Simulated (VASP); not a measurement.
YZn5, 6 atoms in the cell. It takes space group P6/mmm (No. 191, hexagonal). The conventional cell has a = 5.185 Å, b = 5.185 Å, c = 4.382 Å, α = 90.00°, β = 90.00°, γ = 120.00°. Y (site symmetry 6/mmm) is surrounded by 18 Zn at 2.99 to 3.39 Å. Zn (site symmetry -6m2) has 9 Zn at 2.65 to 2.99 Å and 3 Y at 2.99 Å as nearest neighbours. Around Zn (site symmetry mmm) lie 8 Zn at 2.59 to 2.65 Å. 

| Property | Result |
| --- | --- |
| Program | VASP 6.6.1 |
| Task | single point |
| Functional | PBEsol |
| Potentials or basis | VASP PAW PBE potentials, release 64 (Y_sv_GW, Zn_GW) |
| Cutoff | 550 eV |
| k mesh | 6 × 6 × 6 |
| Occupations | gaussian, width 0.05 eV |
| Spin | no spin polarisation |
| Further INCAR settings | ALGO = Normal; EDIFF = 1e-06; NBANDS = 44 |

Potentials or basis: VASP PAW PBE potentials, release 64 (Y_sv_GW, Zn_GW).

Run with:

```bash
$ cat potpaw_PBE.64/Y_sv_GW/POTCAR potpaw_PBE.64/Zn_GW/POTCAR > POTCAR
$ mpirun -np 1 vasp_std > vasp.out
```

Hardware: 1 thread of Intel(R) Xeon(R) Platinum 8488C (Sapphire Rapids), with other jobs on the host.

Q: Estimate the wall time of this run.

A: Wall time 3.5 min on 1 thread of Intel(R) Xeon(R) Platinum 8488C (Sapphire Rapids) (shared host), peak memory 0.31 GiB. Counts: scf iterations 24, k points 28.
